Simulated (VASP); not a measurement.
# AlP: GW quasiparticle gap, part 3 of 3

Aim: the quasiparticle gap of AlP, and what it costs to get it. The cell is of the zinc-blende type, one of the forms listed for this formula. The start is a computed cell from the Materials Project.

VASP 6.6.1, plane waves and PAW; the level of theory is named at each step.

So far, quasiparticle gap on the mesh (eV): step 4 (G0W0, k-mesh 4×4×4) 2.22; step 7 (k-mesh 6×6×6) 2.25. Also gap on the k-mesh (eV): step 3 (empty bands, k-mesh 4×4×4) 1.57; step 5 (ground state, k-mesh 6×6×6) 1.59.

## (8) Ground state, k-mesh 8×8×8

This step: PBE; plane waves and PAW (Al_GW, P_GW) (VASP 6.6.1).

Many-body steps start from the orbitals of a self-consistent run, here PBE. EDIFF is tight for accurate orbitals, and a narrow smearing avoids fractional occupations.

INCAR

```
SYSTEM = AlP
PREC = Accurate
ENCUT = 300
EDIFF = 1E-08
NELM = 100
ISMEAR = 0
SIGMA = 0.01
LREAL = .FALSE.
ALGO = Normal
GGA = PE
NBANDS = 10
LORBIT = 11
LWAVE = .TRUE.
LCHARG = .FALSE.
KPAR = 8
```

POSCAR

```
AlP
1.0
    0.0000000000      2.7364837130      2.7364837130
    2.7364837130      0.0000000000      2.7364837130
    2.7364837130      2.7364837130      0.0000000000
Al P
1 1
Direct
    0.0000000000      0.0000000000      0.0000000000
    0.7500000000      0.7500000000      0.7500000000
```

KPOINTS

```
Automatic mesh
0
Gamma
8 8 8
0 0 0
```

PAW data sets: Al_GW and P_GW (PBE family, release 64).

Started as:

```
mpirun -np 8 vasp_std
```

What it wrote:

```text
[... set-up lines as in an earlier step ...]
 entering main loop
       N       E                     dE             d eps       ncg     rms          rms(c)
DAV:   1     0.787864168138E+01    0.78786E+01   -0.30983E+03   580   0.495E+02
DAV:   2    -0.995264553528E+01   -0.17831E+02   -0.16838E+02   826   0.889E+01
DAV:   3    -0.107144172864E+02   -0.76177E+00   -0.75980E+00   816   0.181E+01
DAV:   4    -0.107258952282E+02   -0.11478E-01   -0.11477E-01   800   0.223E+00
[...]
DAV:  14    -0.103756958465E+02    0.48860E-07   -0.84906E-09   654   0.654E-04    0.101E-04
DAV:  15    -0.103756958324E+02    0.14123E-07   -0.18293E-09   392   0.223E-04    0.242E-05
DAV:  16    -0.103756958335E+02   -0.11128E-08   -0.24613E-10   360   0.124E-04
   1 F= -.10375696E+02 E0= -.10375696E+02  d E =-.133660E-54
 writing wavefunctions
```

Wall time 3.2 s (8 MPI ranks of Intel Xeon Platinum 8259CL at 2.50GHz (Skylake/Cascade Lake), shared host); peak memory 1.1 GiB; 20 s of CPU time.

From OUTCAR (step 8):

```text
  Total        0.3590939      0.3590939      0.3590939      0.0000000      0.0000000      0.0000000
  in kB       14.0381554     14.0381554     14.0381554      0.0000000      0.0000000      0.0000000
  external PRESSURE =      14.0381554 kB  Pullay stress =       0.0000000 kB

 POSITION                                       TOTAL-FORCE (eV/Angst)
 -----------------------------------------------------------------------------------
      0.00000      0.00000      0.00000         0.000000      0.000000      0.000000
      4.10473      4.10473      4.10473        -0.000000     -0.000000     -0.000000
 -----------------------------------------------------------------------------------
    total drift:                                0.000002      0.000002      0.000002

  FREE ENERGIE OF THE ION-ELECTRON SYSTEM (eV)
  ---------------------------------------------------
  free  energy   TOTEN  =       -10.3756958335 eV

  energy  without entropy=      -10.3756958335  energy(sigma->0) =      -10.37569583

[... 1 part as in an earlier step ...]

[... 2 further parts left out ...]
[key lines of the parts left out:]
E-fermi :   3.9122
```

The cell has a gap of 1.60 eV on this mesh.

Between step 5 and this run (k-mesh 8×8×8) the value for the gap on the k-mesh moves from 1.59 eV to 1.60 eV.

## (9) Empty bands, k-mesh 8×8×8

The empty bands are made again, for the run that follows.

INCAR

```
SYSTEM = AlP
PREC = Accurate
ENCUT = 300
ISMEAR = 0
SIGMA = 0.01
LREAL = .FALSE.
GGA = PE
NBANDS = 96
ALGO = Exact
NELM = 1
LWAVE = .TRUE.
LCHARG = .FALSE.
LOPTICS = .TRUE.
NEDOS = 1000
CSHIFT = 0.1
```

POSCAR is that of step 8.

KPOINTS is that of step 8.

Started as:

```
mpirun -np 8 vasp_std
```

What it wrote:

```text
[... set-up lines as in an earlier step ...]
 entering main loop
       N       E                     dE             d eps       ncg     rms          rms(c)
DIA:   1    -0.103756958332E+02   -0.10376E+02    0.00000E+00     0   0.000E+00
   1 F= -.10375696E+02 E0= -.10375696E+02  d E =-.104909E-11
 writing wavefunctions
 optical routines
 imaginary and real dielectric function
 recalculating local potential from charge density
 direction            1
 direction            2
 direction            3
```

The job ended after 6.2 s (8 MPI ranks; peak memory 1 GiB).

OUTCAR, selected parts (step 9):

```text
  Total        0.3591096      0.3591096      0.3591096     -0.0000000      0.0000000     -0.0000000
  in kB       14.0387670     14.0387670     14.0387670     -0.0000000      0.0000000     -0.0000000
  external PRESSURE =      14.0387670 kB  Pullay stress =       0.0000000 kB

  FREE ENERGIE OF THE ION-ELECTRON SYSTEM (eV)
  ---------------------------------------------------
  free  energy   TOTEN  =       -10.3756958332 eV

  energy  without entropy=      -10.3756958332  energy(sigma->0) =      -10.37569583

[... 2 parts as in an earlier step ...]

[... 2 further parts left out ...]
[key lines of the parts left out:]
E-fermi :   3.8460
```

## (10) G0W0, k-mesh 8×8×8

This step: G0W0 on PBE; plane waves and PAW (Al_GW, P_GW) (VASP 6.6.1).

The mesh goes to 8×8×8.

INCAR

```
SYSTEM = AlP
PREC = Accurate
ENCUT = 300
ISMEAR = 0
SIGMA = 0.01
LREAL = .FALSE.
GGA = PE
NBANDS = 96
ALGO = EVGW0
NELMGW = 1
ENCUTGW = 100
NOMEGA = 48
PRECFOCK = Fast
NBANDSGW = 16
LWAVE = .FALSE.
LCHARG = .FALSE.
```

POSCAR is that of step 9.

KPOINTS is that of step 9.

Started as:

```
mpirun -np 8 vasp_std
```

What it wrote:

```text
[banner, memory and clock lines left out]
running    8 mpi-ranks, on    1 nodes
[...]
[... a notice as in an earlier step ...]

 [... a notice as in an earlier step ...]

 LDA part: xc-table for (Slater+PW92), standard interpolation
 found WAVECAR, reading the header
 POSCAR, INCAR and KPOINTS ok, starting setup
[...]
reading WAVECAR
 the WAVECAR file was read successfully
 initial charge from wavefunction
 available memory per node:     67.33 GB, setting MAXMEM to     68945

 The Fermi energy was updated, please check that it is located mid-gap
 values below the HOMO (VB) or above the LUMO (CB) will cause erroneous energies
 E-fermi :   4.6027

 calculate exact exchange contribution
 the WAVEDER file was read successfully
energies w=
    0.000    0.000    0.588    0.000    1.174    0.000    1.754    0.000
    2.329    0.000    2.895    0.000    3.451    0.000    3.998    0.000
    4.535    0.000    5.062    0.000    5.579    0.000    6.088    0.000
[...]
total number of BLAS operations       2007.56 Gflops
NQ=  25    0.5000    0.3750    0.1250,
|.........|.........|.........|.........|.........|.........|.........|.........
 performed      31357000 updates of chi_q(r,r)
 total number of BLAS operations       2137.54 Gflops
NQ=  26   -0.3750    0.3750    0.1250,
|.........|.........|.........|.........|.........|.........|.........|.........
 performed      33306000 updates of chi_q(r,r)
 total number of BLAS operations       2278.31 Gflops
NQ=  27   -0.2500    0.3750    0.1250,
|.........|.........|.........|.........|.........|.........|.........|.........
 performed      34887000 updates of chi_q(r,r)
 total number of BLAS operations       2392.46 Gflops
NQ=  28   -0.3750    0.5000    0.1250,
|.........|.........|.........|.........|.........|.........|.........|.........
 performed      36114000 updates of chi_q(r,r)
 total number of BLAS operations       2482.98 Gflops
NQ=  29   -0.2500    0.5000    0.2500,
|.........|.........|.........|.........|.........|.........|.........|.........
 performed      36970000 updates of chi_q(r,r)
 total number of BLAS operations       2551.46 Gflops
 resolving degeneracies of screened two electron integrals

 calculate QP shifts <psi_nk| G(iteration)W_0 |psi_nk>: iteration 1
 entering main loop
```

Run time: 3.9 min. Hardware: 8 MPI ranks; peak memory 2.5 GiB; 31 min of CPU time.

OUTCAR, selected parts (step 10):

```text
 QP shifts <psi_nk| G(iteration)W_0 |psi_nk>: iteration 1
 for sc-GW calculations column KS-energies equals QP-energies in previous step
 and V_xc(KS)=  KS-energies - (<T + V_ion + V_H > + <T+V_H+V_ion>^1  + <V_x>^1)
 k-point   1 :       0.0000    0.0000    0.0000
  band No.  KS-energies  QP-energies   sigma(KS)   V_xc(KS)     V^pw_x(r,r')   Z            occupation Imag(sigma)
      1      -7.6620      -8.1445     -11.8008     -11.0698     -18.4022       0.6600       2.0000       1.2455
      2       3.8044       3.2716     -12.6452     -11.9434     -13.8930       0.7593       2.0000       0.0569
      3       3.8044       3.2716     -12.6452     -11.9434     -13.8930       0.7593       2.0000       0.0569
      4       3.8044       3.2716     -12.6452     -11.9434     -13.8930       0.7593       2.0000       0.0569
      5       7.0446       7.4281      -9.6399     -10.1372      -5.7367       0.7713       0.0000      -0.0732
      6       8.3555       8.7564      -9.1106      -9.6370      -4.9248       0.7616       0.0000      -0.0871
      7       8.3555       8.7564      -9.1106      -9.6370      -4.9248       0.7616       0.0000      -0.0871
      8       8.3555       8.7564      -9.1106      -9.6370      -4.9248       0.7616       0.0000      -0.0871
    ...

[... 1 part as in an earlier step ...]

[... 2 further parts left out ...]
[key lines of the parts left out:]
E-fermi :   4.6027
```

The gap is now 2.261 eV, +8 meV against the GW run before.

## (11) Summary

This step: GW series: G0W0 on PBE; plane waves and PAW (VASP 6.6.1).

No new run; the numbers come from the runs before.

Cost is wall time times ranks on a shared host, with the step that makes the empty bands. GW runs:

```csv
level,bands,ENCUTGW (eV),NOMEGA,k mesh,starting gap (eV),quasiparticle gap (eV),direct gap (eV),cost (core minutes)
G0W0,96,100,48,4x4x4,1.573,2.215,4.147,2
G0W0,96,100,48,6x6x6,1.593,2.253,4.154,8.93
G0W0,96,100,48,8x8x8,1.597,2.261,4.157,32.03
```

## (12) What came out

- G0W0 on PBE, 96 bands, ENCUTGW 100 eV, NOMEGA 48, mesh 8×8×8: 1.597 → 2.261 eV
- G0W0 on PBE, 96 bands, ENCUTGW 100 eV, NOMEGA 48, mesh 4×4×4: 1.573 → 2.215 eV

What this shows: G0W0 gives a quasiparticle gap of 2.261 eV on the mesh, 0.66 eV over the PBE gap on the same mesh. On mesh and path the starting valence top lies at Γ and the conduction bottom at (0.5, 0.5, 0), so the starting gap is indirect. Both points lie on the GW mesh. The steps of the series move the gap by +38, +8 meV; the last costs 3.6 times the one before. The last step lies within a tolerance of 30 meV, picked for this account, and the last two together move the gap by +46 meV. Every mesh holds the starting band edges. Bands and response cutoff weren't varied. Not tabulated here, as repeats of values shown or as unfit to read for their mesh, reference level or band range: eps2 curves (empty bands); eps1 curves and static values (empty bands); gaps (empty bands).

[Lines on the potential files, build, host, timing and source positions are cut from VASP's logs without a mark.]

[Logs are printed without paths, hosts, clocks, repeated set-up lines and the standing remarks that a program may print on its own settings, such as how far it seeks lower states.]

[Hosts, paths, dates, database ids (printed as entryN), source tags and the programs' standing remarks are cut or masked in the printed files.]

[Pressures printed for these runs are not shown converged in the cutoff: they can be off by several GPa and have the wrong sign.]

[In band tables of VASP the shares of atoms and orbitals are scaled to a sum of 1 inside the atoms' spheres.]
